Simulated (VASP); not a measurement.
# Li16Nb2N8O (R-3) in VASP: electric field gradients with r2SCAN

Aim: the electric field gradients of Li16Nb2N8O with r2SCAN.

Everything below comes from runs of VASP 6.6.1. Logs are shortened: lines on timing, memory, paths and dates and some standing lists are left out, and cuts for length are marked.

### Step 1. The cell of the first run

It takes space group R-3 (No. 148, trigonal). The conventional cell has a = 6.007 Å, b = 6.007 Å, c = 25.559 Å, α = 90.00°, β = 90.00°, γ = 120.00°. Within 2.9 Å of Li (site symmetry 3) lie 4 N at 2.16 to 2.31 Å and 6 Li at 2.43 to 2.49 Å. Li (site symmetry 3) has 1 O at 1.99 Å and 3 N at 2.22 Å and 6 Li at 2.39 to 2.42 Å within 2.6 Å. Within 2.7 Å of Li (site symmetry 1) lie 3 N at 2.04 to 2.22 Å and 1 O at 2.05 Å and 5 Li at 2.30 to 2.46 Å and 1 Nb at 2.66 Å. Li (site symmetry 1) has 4 N at 2.06 to 2.34 Å and 5 Li at 2.37 to 2.49 Å within 2.7 Å. Within 2.6 Å of Nb (site symmetry 3) lie 4 N at 1.98 Å. Within 2.6 Å of N (site symmetry 3) lie 1 Nb at 1.98 Å and 7 Li at 2.04 to 2.31 Å. Within 2.6 Å of N (site symmetry 1) lie 1 Nb at 1.98 Å and 7 Li at 2.06 to 2.34 Å. O (site symmetry -3) has 8 Li at 1.99 to 2.05 Å within 2.6 Å.

### Step 2. Electric field gradients, r2SCAN

The input, POSCAR:

```
Li16Nb2N8O
1.0
    3.0032560110      1.7339306664      8.5195339910
   -3.0032560110      1.7339306664      8.5195339910
    0.0000000000     -3.4678613328      8.5195339910
Li Nb N O
16 2 8 1
Direct
    0.5827960000      0.5827960000      0.5827960000
    0.4172040000      0.4172040000      0.4172040000
    0.9222850000      0.9222850000      0.9222850000
    0.0777150000      0.0777150000      0.0777150000
    0.3167150000      0.6676450000      0.9443360000
    0.9443360000      0.3167150000      0.6676450000
    0.6676450000      0.9443360000      0.3167150000
    0.6832850000      0.3323550000      0.0556640000
    0.0556640000      0.6832850000      0.3323550000
    0.3323550000      0.0556640000      0.6832850000
    0.1684330000      0.8273150000      0.5790720000
    0.1726850000      0.4209280000      0.8315670000
    0.4209280000      0.8315670000      0.1726850000
    0.8315670000      0.1726850000      0.4209280000
    0.8273150000      0.5790720000      0.1684330000
    0.5790720000      0.1684330000      0.8273150000
    0.2493750000      0.2493750000      0.2493750000
    0.7506250000      0.7506250000      0.7506250000
    0.3267080000      0.3267080000      0.3267080000
    0.6732920000      0.6732920000      0.6732920000
    0.9117370000      0.2258230000      0.5360360000
    0.5360360000      0.9117370000      0.2258230000
    0.2258230000      0.5360360000      0.9117370000
    0.0882630000      0.7741770000      0.4639640000
    0.4639640000      0.0882630000      0.7741770000
    0.7741770000      0.4639640000      0.0882630000
    0.0000000000      0.0000000000      0.0000000000
```

The input, INCAR.step1:

```
PREC     = Accurate       # precision mode
ENCUT    = 520            # plane-wave cutoff, eV
ISMEAR   = -1             # smearing method
SIGMA    = 0.02           # smearing width, eV
LREAL    = Auto         
LASPH    = T              # aspherical terms in the spheres
NELM     = 100            # most SCF steps
NBANDS   = 79             # bands
GGA      = PE             # functional
ALGO     = Normal         # electronic algorithm
EDIFF    = 1E-4           # SCF threshold, eV
LWAVE    = T              # write WAVECAR
LCHARG   = F              # write CHGCAR
```

The input, INCAR.step2:

```
PREC     = Accurate       # precision mode
ENCUT    = 520            # plane-wave cutoff, eV
EDIFF    = 1E-8           # SCF threshold, eV
ISMEAR   = -1             # smearing method
SIGMA    = 0.02           # smearing width, eV
LREAL    = Auto         
LASPH    = T              # aspherical terms in the spheres
NELM     = 100            # most SCF steps
ALGO     = Normal         # electronic algorithm
ISIF     = 2              # what is computed and relaxed
LWAVE    = F              # write WAVECAR
LCHARG   = F              # write CHGCAR
METAGGA  = R2SCAN         # meta-GGA
LMIXTAU  = T            
LEFG     = T            
NBANDS   = 79             # bands
ISTART   = 1
```

The input, KPOINTS:

```
regular mesh
0
Gamma
  5 5 5
```

Potentials or basis: VASP PAW PBE potentials, release 64 (Li_sv, Nb_sv, N, O).

Launch:

```
$ cat potpaw_PBE.64/Li_sv/POTCAR potpaw_PBE.64/Nb_sv/POTCAR potpaw_PBE.64/N/POTCAR potpaw_PBE.64/O/POTCAR > POTCAR
$ cp INCAR.step1 INCAR
$ mpirun -np 1 vasp_std > vasp.out
$ cp INCAR.step2 INCAR
$ mpirun -np 1 vasp_std > vasp.out
```

OUTCAR:

```text
PREC = Accurate
   ENCUT = 520
   EDIFF = 1E-8
   ISMEAR = -1
   LREAL = Auto
   LASPH = T
   NELM = 100
   ISIF = 2
   METAGGA = R2SCAN
   ISTART = 1

 ion  position               nearest neighbor table
   1  0.583  0.583  0.583-  21 2.16  22 2.16  23 2.16   6 2.43   5 2.43   7 2.43  11 2.49  16 2.49
                            15 2.49
   2  0.417  0.417  0.417-  24 2.16  25 2.16  26 2.16   9 2.43   8 2.43  10 2.43  14 2.49  13 2.49
                            12 2.49
   3  0.922  0.922  0.922-  27 1.99   5 2.39   6 2.39   7 2.39  16 2.42  11 2.42  15 2.42
   4  0.078  0.078  0.078-  27 1.99   8 2.39   9 2.39  10 2.39  13 2.42  14 2.42  12 2.42
   5  0.317  0.668  0.944-  20 2.04  27 2.05  10 2.30   9 2.30   3 2.39   1 2.43   8 2.46  17 2.66

   6  0.944  0.317  0.668-  20 2.04  27 2.05  10 2.30   8 2.30   3 2.39   1 2.43   9 2.46  17 2.66

   7  0.668  0.944  0.317-  20 2.04  27 2.05   9 2.30   8 2.30   3 2.39   1 2.43  10 2.46  17 2.66
[... 8 lines left out ...]
                            17 2.70
  12  0.173  0.421  0.832-  25 2.06  23 2.12  26 2.18  16 2.37  11 2.37   4 2.42  15 2.48   2 2.49
                            18 2.70
  13  0.421  0.832  0.173-  24 2.06  22 2.12  25 2.18  15 2.37  11 2.37   4 2.42  16 2.48   2 2.49
                            18 2.70
  14  0.832  0.173  0.421-  26 2.06  21 2.12  24 2.18  15 2.37  16 2.37   4 2.42  11 2.48   2 2.49
                            18 2.70
  15  0.827  0.579  0.168-  22 2.06  26 2.12  23 2.18  13 2.37  14 2.37   3 2.42  12 2.48   1 2.49
                            17 2.70
  16  0.579  0.168  0.827-  21 2.06  25 2.12  22 2.18  12 2.37  14 2.37   3 2.42  13 2.48   1 2.49
                            17 2.70
  17  0.249  0.249  0.249-  19 1.98  22 1.98  21 1.98  23 1.98   7 2.66   6 2.66   5 2.66  15 2.70
                            16 2.70  11 2.70
  18  0.751  0.751  0.751-  20 1.98  25 1.98  24 1.98  26 1.98  10 2.66   9 2.66   8 2.66  12 2.70
                            13 2.70  14 2.70
  19  0.327  0.327  0.327-  17 1.98   9 2.04   8 2.04  10 2.04
  20  0.673  0.673  0.673-  18 1.98   6 2.04   5 2.04   7 2.04
  21  0.912  0.226  0.536-  17 1.98  16 2.06  14 2.12   1 2.16  11 2.18
  22  0.536  0.912  0.226-  17 1.98  15 2.06  13 2.12   1 2.16  16 2.18
  23  0.226  0.536  0.912-  17 1.98  11 2.06  12 2.12   1 2.16  15 2.18
  24  0.088  0.774  0.464-  18 1.98  13 2.06  11 2.12   2 2.16  14 2.18
  25  0.464  0.088  0.774-  18 1.98  12 2.06  16 2.12   2 2.16  13 2.18
  26  0.774  0.464  0.088-  18 1.98  14 2.06  15 2.12   2 2.16  12 2.18
  27  0.000  0.000  0.000-   3 1.99   4 1.99   5 2.05   8 2.05   6 2.05   9 2.05   7 2.05  10 2.05

  LATTYP: Found a trigonal (rhomboedric) cell.
 ALAT       =     9.1982890609
 COS(alpha) =     0.7867934224

  Lattice vectors:

[... 1965 lines left out ...]
  Total       -7.1285749     -7.1285749     -7.1295194     -0.0000159      0.0000000      0.0000000
  in kB      -42.9064049    -42.9064049    -42.9120899     -0.0000960      0.0000000      0.0000000
  external PRESSURE =     -42.9082999 kB  Pullay stress =       0.0000000 kB

 VOLUME and BASIS-vectors are now :
 -----------------------------------------------------------------------------
  energy-cutoff  :      520.00
  volume of cell :      266.19
      direct lattice vectors                 reciprocal lattice vectors
     3.003256011  1.733930666  8.519533991     0.166485973  0.096120721  0.039125771
    -3.003256011  1.733930666  8.519533991    -0.166485973  0.096120721  0.039125771
     0.000000000 -3.467861333  8.519533991     0.000000000 -0.192241443  0.039125771

 POSITION                                       TOTAL-FORCE (eV/Angst)
 -----------------------------------------------------------------------------------
      0.00000      0.00000     14.89545         0.000000     -0.000000      0.005979
      0.00000      0.00000     10.66315         0.000000     -0.000000     -0.005979
      0.00000      0.00000     23.57232         0.000000     -0.000000      0.063307
      0.00000      0.00000      1.98629         0.000000     -0.000000     -0.063307
     -1.05393     -1.56801     16.43159        -0.026223      0.022305      0.003363
      1.88491     -0.12873     16.43159        -0.006206     -0.033862      0.003363
[... 19 lines left out ...]
      0.93165      1.84077     11.30034        -0.207440      0.388891     -0.124653
      0.00000      0.00000      0.00000         0.000000      0.000000      0.000000
 -----------------------------------------------------------------------------------
    total drift:                                0.000000      0.000000     -0.000000

  FREE ENERGIE OF THE ION-ELECTRON SYSTEM (eV)
  ---------------------------------------------------
  free  energy   TOTEN  =      -195.6898476203 eV

  energy  without entropy=     -195.6898476203  energy(sigma->0) =     -195.68984762

 Electric field gradients (V/A^2)
---------------------------------------------------------------------
 ion       V_xx      V_yy      V_zz      V_xy      V_xz      V_yz
---------------------------------------------------------------------
   1      -0.346    -0.346     0.693     0.000     0.000     0.000
   2      -0.346    -0.346     0.693    -0.000    -0.000     0.000
   3       0.061     0.061    -0.122    -0.000     0.000     0.000
   4       0.061     0.061    -0.122     0.000     0.000    -0.000
   5      -0.312     0.215     0.097    -0.519    -0.254    -0.275
   6      -0.367     0.270     0.097     0.488     0.365    -0.082
[... 19 lines left out ...]
  26       6.253   -11.448     5.195    11.371    -7.686     7.245
  27       4.229     4.229    -8.459    -0.000    -0.000    -0.000
---------------------------------------------------------------------

 Electric field gradients after diagonalization (V/A^2)
 (convention: |V_zz| > |V_xx| > |V_yy|)
----------------------------------------------------------------------
 ion       V_xx      V_yy      V_zz     asymmetry (V_yy - V_xx)/ V_zz
----------------------------------------------------------------------
   1      -0.346    -0.346     0.693       0.000
   2      -0.346    -0.346     0.693       0.000
   3       0.061     0.061    -0.122       0.000
   4       0.061     0.061    -0.122       0.000
   5       0.563     0.218    -0.780       0.442
   6       0.563     0.218    -0.780       0.442
[... 19 lines left out ...]
  26      14.181     6.644   -20.825       0.362
  27       4.229     4.229    -8.459       0.000
----------------------------------------------------------------------

           NMR quadrupolar parameters

 Cq : quadrupolar parameter    Cq=e*Q*V_zz/h
 eta: asymmetry parameters     (V_yy - V_xx)/ V_zz
 Q  : nuclear electric quadrupole moment in mb (millibarn)
----------------------------------------------------------------------
 ion       Cq(MHz)       eta       Q (mb)
----------------------------------------------------------------------
   1       0.002       0.000       1.000
   2       0.002       0.000       1.000
   3      -0.000       0.000       1.000
   4      -0.000       0.000       1.000
   5      -0.002       0.442       1.000
   6      -0.002       0.442       1.000
[... 19 lines left out ...]
  26      -0.050       0.362       1.000
  27      -0.020       0.000       1.000
----------------------------------------------------------------------
```

OUTCAR.step1:

```text
PREC = Accurate
   ENCUT = 520
   ISMEAR = -1
   LREAL = Auto
   LASPH = T
   NELM = 100
[... 2038 lines left out ...]
     -1.05393     -1.56801     16.43159        -0.000931      0.010644      0.006663
      1.88491     -0.12873     16.43159        -0.008752     -0.006128      0.006663
[... 19 lines left out ...]
      0.93165      1.84077     11.30034        -0.157012      0.287549     -0.104498
      0.00000      0.00000      0.00000         0.000000      0.000000     -0.000000
 -----------------------------------------------------------------------------------
    total drift:                                0.000000      0.000000     -0.000000

  FREE ENERGIE OF THE ION-ELECTRON SYSTEM (eV)
  ---------------------------------------------------
  free  energy   TOTEN  =      -147.4327146916 eV

  energy  without entropy=     -147.4327146916  energy(sigma->0) =     -147.43271469
```

OSZICAR.step1:

```text
N       E                     dE             d eps       ncg     rms          rms(c)
DAV:   1     0.123262354357E+04    0.12326E+04   -0.54462E+04  3634   0.168E+03
DAV:   2     0.633090839162E+02   -0.11693E+04   -0.10928E+04  3794   0.532E+02
DAV:   3    -0.145822199505E+03   -0.20913E+03   -0.20173E+03  6076   0.179E+02
DAV:   4    -0.171043807260E+03   -0.25222E+02   -0.25013E+02  5868   0.614E+01
DAV:   5    -0.174296916422E+03   -0.32531E+01   -0.32484E+01  6588   0.186E+01    0.312E+01
DAV:   6    -0.148124289930E+03    0.26173E+02   -0.14520E+02  5244   0.394E+01    0.131E+01
DAV:   7    -0.147454168897E+03    0.67012E+00   -0.24008E+01  6092   0.179E+01    0.823E+00
DAV:   8    -0.147412497472E+03    0.41671E-01   -0.18685E+00  5692   0.467E+00    0.485E+00
DAV:   9    -0.147425627037E+03   -0.13130E-01   -0.42230E-01  5900   0.305E+00    0.106E+00
DAV:  10    -0.147428773091E+03   -0.31461E-02   -0.74740E-02  5844   0.128E+00    0.494E-01
DAV:  11    -0.147432335883E+03   -0.35628E-02   -0.16829E-02  5812   0.522E-01    0.172E-01
DAV:  12    -0.147432557319E+03   -0.22144E-03   -0.19976E-03  5756   0.214E-01    0.843E-02
DAV:  13    -0.147432676544E+03   -0.11923E-03   -0.30145E-04  3908   0.920E-02    0.302E-02
DAV:  14    -0.147432714692E+03   -0.38147E-04   -0.94564E-05  2548   0.563E-02
   1 F= -.14743271E+03 E0= -.14743271E+03  d E =-.633652E-13
```

Wall time 1.9 h (1 thread of Intel Xeon 6975P-C (Granite Rapids), shared host); peak memory 1.1 GiB.

What came out:

```yaml
Free_energy: -195.6898 eV
Largest_force: 0.483 eV/Å
Band_gap_on_the_k_mesh: 3.95 eV, indirect (least direct gap 3.98 eV)
```

Forces in eV/Å, atoms in the order of the input:
```
Li   0.000  0.000  0.006
Li   0.000  0.000 -0.006
Li   0.000  0.000  0.063
Li   0.000  0.000 -0.063
Li  -0.026  0.022  0.003
Li  -0.006 -0.034  0.003
Li   0.032  0.012  0.003
Li   0.026 -0.022 -0.003
Li   0.006  0.034 -0.003
Li  -0.032 -0.012 -0.003
Li   0.004 -0.014  0.027
Li   0.014 -0.004 -0.027
Li  -0.010 -0.010 -0.027
Li  -0.004  0.014 -0.027
Li  -0.014  0.004  0.027
Li   0.010  0.010  0.027
Nb   0.000  0.000  0.041
Nb   0.000  0.000 -0.041
N    0.000  0.000 -0.483
N    0.000  0.000  0.483
N    0.233  0.374  0.125
N   -0.441  0.015  0.125
N    0.207 -0.389  0.125
N   -0.233 -0.374 -0.125
N    0.441 -0.015 -0.125
N   -0.207  0.389 -0.125
O    0.000  0.000  0.000
```

Levels at points of the mesh, in eV from the valence-band top:
```
           k point  band 58  band 59  band 60  band 61  band 62  band 63
(0.00, 0.00, 0.00)    -0.31    -0.13    -0.13     4.44     4.44     4.69
```

Electric field gradients, principal values (V/Å²):
```csv
atom,least,middle,greatest (by size)
1 Li,-0.346,-0.346,0.693
2 Li,-0.346,-0.346,0.693
3 Li,0.061,0.061,-0.122
4 Li,0.061,0.061,-0.122
5 Li,0.218,0.563,-0.780
6 Li,0.218,0.563,-0.780
7 Li,0.218,0.563,-0.780
8 Li,0.218,0.563,-0.780
9 Li,0.218,0.563,-0.780
10 Li,0.218,0.563,-0.780
11 Li,0.078,0.831,-0.909
12 Li,0.078,0.831,-0.909
13 Li,0.078,0.831,-0.909
14 Li,0.078,0.831,-0.909
15 Li,0.078,0.831,-0.909
16 Li,0.078,0.831,-0.909
17 Nb,-5.463,-5.463,10.926
18 Nb,-5.463,-5.463,10.926
19 N,6.575,6.575,-13.151
20 N,6.575,6.575,-13.151
21 N,6.644,14.181,-20.825
22 N,6.644,14.181,-20.825
23 N,6.644,14.181,-20.825
24 N,6.644,14.181,-20.825
25 N,6.644,14.181,-20.825
26 N,6.644,14.181,-20.825
27 O,4.229,4.229,-8.459
```

Caveat: the cutoff is under 1.25 times the usual one of these potentials, so pressure, stress and relaxed cells hold a basis-set (Pulay) error; without QUAD_EFG the Cq values of the log hold for a quadrupole moment of 1 mb, not for the nuclei; the PAW data sets were made with another functional, which shifts forces and pressure a little. r2SCAN opens gaps a little over a GGA but as a rule still falls short of measured ones.
